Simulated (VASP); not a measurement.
Input of a VASP 6.6.1 run:

INCAR

```
PREC = Accurate
ENCUT = 520
EDIFF = 1E-7
ISMEAR = -1
SIGMA = 0.05
LREAL = F
LASPH = T
NELM = 100
ALGO = Normal
ISIF = 2
LWAVE = F
LCHARG = T
ISPIN = 2
MAGMOM = 0 0 3 3 0 0 0 0 0 0 0 0
LORBIT = 11
LMAXMIX = 4
GGA = PE
LELF = T
LVHAR = T
NBANDS = 63
```

The input KPOINTS:

```
Automatic mesh
0
Gamma
  8 8 8
```

The input POSCAR:

```
YCrO4
1.0
   -2.5340453360      2.5340453360      5.7057731584
    2.5340453360     -2.5340453360      5.7057731584
    2.5340453360      2.5340453360     -5.7057731584
Y Cr O
2 2 8
Direct
    0.7500000000      0.2500000000      0.5000000000
    0.5000000000      0.5000000000      0.0000000000
    0.0000000000      0.0000000000      0.0000000000
    0.2500000000      0.7500000000      0.5000000000
    0.8197450000      0.2222190000      0.8866490000
    0.3355700000      0.9330960000      0.1133510000
    0.1831480000      0.5698600000      0.0979950000
    0.4718650000      0.0851530000      0.9020050000
    0.7777810000      0.6644300000      0.5975260000
    0.4301400000      0.5281350000      0.6132880000
    0.0669040000      0.1802550000      0.4024740000
    0.9148470000      0.8168520000      0.3867120000
```

Potentials or basis: VASP PAW PBE potentials, release 64 (Y_sv, Cr_pv, O).

Run with:

```sh
$ cat potpaw_PBE.64/Y_sv/POTCAR potpaw_PBE.64/Cr_pv/POTCAR potpaw_PBE.64/O/POTCAR > POTCAR
$ mpirun -np 1 vasp_std > vasp.out
```

(1) What does it give for the net moment?

(2) Estimate the largest force.

(3) Estimate the site moments.

Results:

(1) 2.00 μB per cell.

(2) 0.471 eV/Å.

(3) Y +0.04; Cr +0.95, +0.94; O -0.01 μB.

Caveat: only a ferromagnetic start was run, and an antiferromagnetic order may lie lower in energy.

The PBE single point behind this (12 atoms in its input) took 63 min of wall time on one MPI rank of AMD EPYC 7R43 (Zen 3). The host was shared with other jobs, which can slow a run.
